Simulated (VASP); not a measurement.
# CdPbS2 (R-3m) in VASP: further runs, part 3 of 3

VASP 6.6.1.

## Step 5: Single point, r2SCAN

This run uses another cell than the first one, of 23.85 Å³/atom, 1.087 times its volume.

POSCAR reads:

```
CdPbS2
1.0
    2.0392870000      1.1773830000      6.6225890000
   -2.0392870000      1.1773830000      6.6225890000
    0.0000000000     -2.3547660000      6.6225890000
Cd Pb S
1 1 2
Direct
    0.0000000000      0.0000000000      0.0000000000
    0.5000000000      0.5000000000      0.5000000000
    0.7412780000      0.7412780000      0.7412780000
    0.2587220000      0.2587220000      0.2587220000
```

INCAR.step1 reads:

```
PREC = Accurate ; ENCUT = 520
ISMEAR = 1 ; SIGMA = 0.01
LREAL = F ; LASPH = T
NELM = 60 ; NBANDS = 27
GGA = PE ; ALGO = Normal
EDIFF = 1E-4 ; LWAVE = T
LCHARG = F
```

INCAR.step2 reads:

```
PREC = Accurate ; ENCUT = 520
EDIFF = 1E-6 ; ISMEAR = 1
SIGMA = 0.01 ; LREAL = F
LASPH = T ; NELM = 60
ALGO = Normal ; ISIF = 2
LWAVE = F ; LCHARG = F
METAGGA = R2SCAN ; LMIXTAU = T
NBANDS = 27 ; ISTART = 1
```

KPOINTS reads:

```
regular mesh
0
Gamma
  6 6 6
```

Launch:

```
$ cat potpaw_PBE.64/Cd/POTCAR potpaw_PBE.64/Pb_d/POTCAR potpaw_PBE.64/S/POTCAR > POTCAR
$ cp INCAR.step1 INCAR
$ mpirun -np 1 vasp_std > vasp.out
$ cp INCAR.step2 INCAR
$ mpirun -np 1 vasp_std > vasp.out
```

Wall time 5.9 min (1 thread of Intel Xeon 6975P-C (Granite Rapids), shared host); peak memory 0.46 GiB.

It converged, with:

```
Free energy            : -95.0652 eV
Pressure               : -1.4 GPa
Largest force          : 0.010 eV/Å
Band gap on the k mesh : 1.25 eV, indirect (least direct gap 1.47 eV)
```

Forces on the atoms (eV/Å):
```
Cd   0.000  0.000  0.000
Pb   0.000  0.000  0.000
S    0.000  0.000  0.010
S    0.000  0.000 -0.010
```

Stress tensor (GPa, compression positive):
```
-1.52  0.00  0.00
 0.00 -1.52  0.00
 0.00  0.00 -1.11
```

Levels at points of the mesh, in eV from the valence-band top:
| k point | band 17 | band 18 | band 19 | band 20 | band 21 | band 22 |
| --- | --- | --- | --- | --- | --- | --- |
| (0.00, 0.00, 0.00) | -1.63 | -1.12 | -1.12 | 2.12 | 3.59 | 3.59 |
| (0.50, 0.00, 0.00) | -2.33 | -2.04 | -1.29 | 1.25 | 3.61 | 4.50 |
| (0.50, 0.50, 0.00) | -2.94 | -1.12 | -1.08 | 1.75 | 3.44 | 3.63 |
| (0.50, 0.50, 0.50) | -1.36 | -1.36 | 0.00 | 1.47 | 4.22 | 4.22 |

Caveat: the PAW data sets were made with another functional, which shifts forces and pressure a little; spin-orbit coupling is left out, which moves the levels of the heavy elements.

## Step 6: Single point, r2SCAN

This run uses another cell than the first one, of 24.49 Å³/atom, 1.116 times its volume.

POSCAR reads:

```
CdPbS2
1.0
    2.0572552122      1.1877569530      6.6809408084
   -2.0572552122      1.1877569530      6.6809408084
    0.0000000000     -2.3755139061      6.6809408084
Cd Pb S
1 1 2
Direct
    0.0000000000      0.0000000000      0.0000000000
    0.5000000000      0.5000000000      0.5000000000
    0.7412780000      0.7412780000      0.7412780000
    0.2587220000      0.2587220000      0.2587220000
```

INCAR.step1 reads:

```
ALGO = Normal ; EDIFF = 1E-4
ENCUT = 520 ; GGA = PE
ISMEAR = 1 ; LASPH = T
LCHARG = F ; LREAL = F
LWAVE = T ; NBANDS = 27
NELM = 80 ; PREC = Accurate
SIGMA = 0.01
```

INCAR.step2 reads:

```
ALGO = Normal ; EDIFF = 1E-7
ENCUT = 520 ; ISIF = 2
ISMEAR = 1 ; ISTART = 1
LASPH = T ; LCHARG = T
LELF = T ; LMIXTAU = T
LREAL = F ; LVHAR = T
LWAVE = F ; METAGGA = R2SCAN
NBANDS = 27 ; NELM = 80
PREC = Accurate ; SIGMA = 0.01
```

KPOINTS reads:

```
k-points
0
Gamma
  6 6 6
```

Potentials or basis: VASP PAW PBE potentials, release 64 (Cd, Pb_d, S).

Launch:

```
$ cat potpaw_PBE.64/Cd/POTCAR potpaw_PBE.64/Pb_d/POTCAR potpaw_PBE.64/S/POTCAR > POTCAR
$ cp INCAR.step1 INCAR
$ mpirun -np 1 vasp_std > vasp.out
$ cp INCAR.step2 INCAR
$ mpirun -np 1 vasp_std > vasp.out
```

Wall time 7.3 min (1 thread of Intel Xeon 6975P-C (Granite Rapids), shared host); peak memory 0.46 GiB.

The run converged. Its results:

- Free energy: -95.0313 eV
- Pressure: -2.9 GPa
- Largest force: 0.014 eV/Å
- Band gap on the k mesh: 1.30 eV, indirect (least direct gap 1.45 eV)

Forces on the atoms (eV/Å):
```
Cd   0.000  0.000  0.000
Pb   0.000  0.000  0.000
S    0.000  0.000  0.014
S    0.000  0.000 -0.014
```

Stress tensor (GPa, compression positive):
```
-3.08  0.00  0.00
 0.00 -3.08  0.00
 0.00  0.00 -2.67
```

Levels at points of the mesh, in eV from the valence-band top:
```csv
k point,band 17,band 18,band 19,band 20,band 21,band 22
"(0.00, 0.00, 0.00)",-1.52,-1.04,-1.04,2.17,3.61,3.61
"(0.50, 0.00, 0.00)",-2.19,-1.92,-1.23,1.30,3.59,4.45
"(0.50, 0.50, 0.00)",-2.79,-1.04,-1.01,1.79,3.47,3.66
"(0.50, 0.50, 0.50)",-1.27,-1.27,0.00,1.45,4.20,4.20
```

Caveat: the PAW data sets were made with another functional, which shifts forces and pressure a little; spin-orbit coupling is left out, which moves the levels of the heavy elements. A k mesh can miss the band edges.

## Step 7: Single point, r2SCAN

This run uses another cell than the first one, of 25.12 Å³/atom, 1.145 times its volume.

POSCAR reads:

```
CdPbS2
1.0
    2.0749149190      1.1979527904      6.7382907449
   -2.0749149190      1.1979527904      6.7382907449
    0.0000000000     -2.3959055808      6.7382907449
Cd Pb S
1 1 2
Direct
    0.0000000000      0.0000000000      0.0000000000
    0.5000000000      0.5000000000      0.5000000000
    0.7412780000      0.7412780000      0.7412780000
    0.2587220000      0.2587220000      0.2587220000
```

INCAR.step1 reads:

```
PREC     = Accurate       # precision mode
ENCUT    = 520            # plane-wave cutoff, eV
ISMEAR   = 1              # smearing method
SIGMA    = 0.01           # smearing width, eV
LREAL    = F              # projectors in reciprocal space
LASPH    = T              # aspherical terms in the spheres
NELM     = 100            # most SCF steps
NBANDS   = 27             # bands
GGA      = PE             # functional
ALGO     = Normal         # electronic algorithm
EDIFF    = 1E-4           # SCF threshold, eV
LWAVE    = T              # write WAVECAR
LCHARG   = F              # write CHGCAR
```

INCAR.step2 reads:

```
PREC     = Accurate       # precision mode
ENCUT    = 520            # plane-wave cutoff, eV
EDIFF    = 1E-6           # SCF threshold, eV
ISMEAR   = 1              # smearing method
SIGMA    = 0.01           # smearing width, eV
LREAL    = F              # projectors in reciprocal space
LASPH    = T              # aspherical terms in the spheres
NELM     = 100            # most SCF steps
ALGO     = Normal         # electronic algorithm
ISIF     = 2              # what is computed and relaxed
LWAVE    = F              # write WAVECAR
LCHARG   = F              # write CHGCAR
METAGGA  = R2SCAN         # meta-GGA
LMIXTAU  = T            
NBANDS   = 27             # bands
ISTART   = 1
```

KPOINTS reads:

```
regular mesh
0
Gamma
  6 6 6
```

Launch:

```
$ cat potpaw_PBE.64/Cd/POTCAR potpaw_PBE.64/Pb_d/POTCAR potpaw_PBE.64/S/POTCAR > POTCAR
$ cp INCAR.step1 INCAR
$ mpirun -np 1 vasp_std > vasp.out
$ cp INCAR.step2 INCAR
$ mpirun -np 1 vasp_std > vasp.out
```

Run time: 6.4 min. Hardware: 1 thread of Intel Xeon 6975P-C (Granite Rapids), shared host; peak memory 0.46 GiB.

Results (log left out):

```yaml
Free_energy: -94.9746 eV
Pressure: -4.3 GPa
Largest_force: 0.019 eV/Å
Band_gap_on_the_k_mesh: 1.33 eV, indirect (least direct gap 1.42 eV)
```

Forces in eV/Å, atoms in the order of the input:
```
Cd   0.000  0.000  0.000
Pb   0.000  0.000  0.000
S    0.000  0.000  0.019
S    0.000  0.000 -0.019
```

Stress tensor (GPa, compression positive):
```
-4.41  0.00  0.00
 0.00 -4.41  0.00
 0.00  0.00 -4.00
```

Levels at points of the mesh, in eV from the valence-band top:
```
           k point  band 16  band 17  band 18  band 19  band 20  band 21  band 22  band 23
(0.00, 0.00, 0.00)    -1.41    -1.41    -0.98    -0.98     2.21     3.57     3.63     3.63
(0.50, 0.00, 0.00)    -2.76    -2.07    -1.81    -1.17     1.33     3.56     4.41     5.18
(0.50, 0.50, 0.00)    -2.66    -2.64    -0.97    -0.94     1.84     3.49     3.68     3.82
(0.50, 0.50, 0.50)    -1.25    -1.19    -1.19     0.00     1.42     4.18     4.18     4.70
```

Caveat: the PAW data sets were made with another functional, which shifts forces and pressure a little; spin-orbit coupling is left out, which moves the levels of the heavy elements. A k mesh can miss the band edges.

## Step 8: Overview

| cell | gap on the mesh (eV) | pressure (GPa) | largest force (eV/Å) |
| --- | --- | --- | --- |
| a = 6.836 Å, angles 33.7°, 4 atoms | 1.08 | 5.0 | - |
| a = 6.902 Å, angles 33.7°, 4 atoms | 1.15 | 2.5 | 0.01 |
| a = 6.966 Å, angles 33.7°, 4 atoms | 1.21 | 0.4 | 0.01 |
| a = 7.029 Å, angles 33.7°, 4 atoms | 1.25 | -1.4 | 0.01 |
| a = 7.091 Å, angles 33.7°, 4 atoms | 1.30 | -2.9 | 0.01 |
| a = 7.152 Å, angles 33.7°, 4 atoms | 1.33 | -4.3 | 0.02 |

Alike in all rows: task single point; level r2SCAN; potentials or basis VASP PAW PBE potentials, release 64 (Cd, Pb_d, S); no spin polarisation; k mesh 6 × 6 × 6; cutoff (eV) 520; smearing methfessel-paxton 0.01 eV.

Caveats: the PAW data sets were made with another functional, which shifts forces and pressure a little; spin-orbit coupling is left out, which moves the levels of the heavy elements.

Total energies depend on the potentials used, so only differences within one code and one set of settings carry meaning.
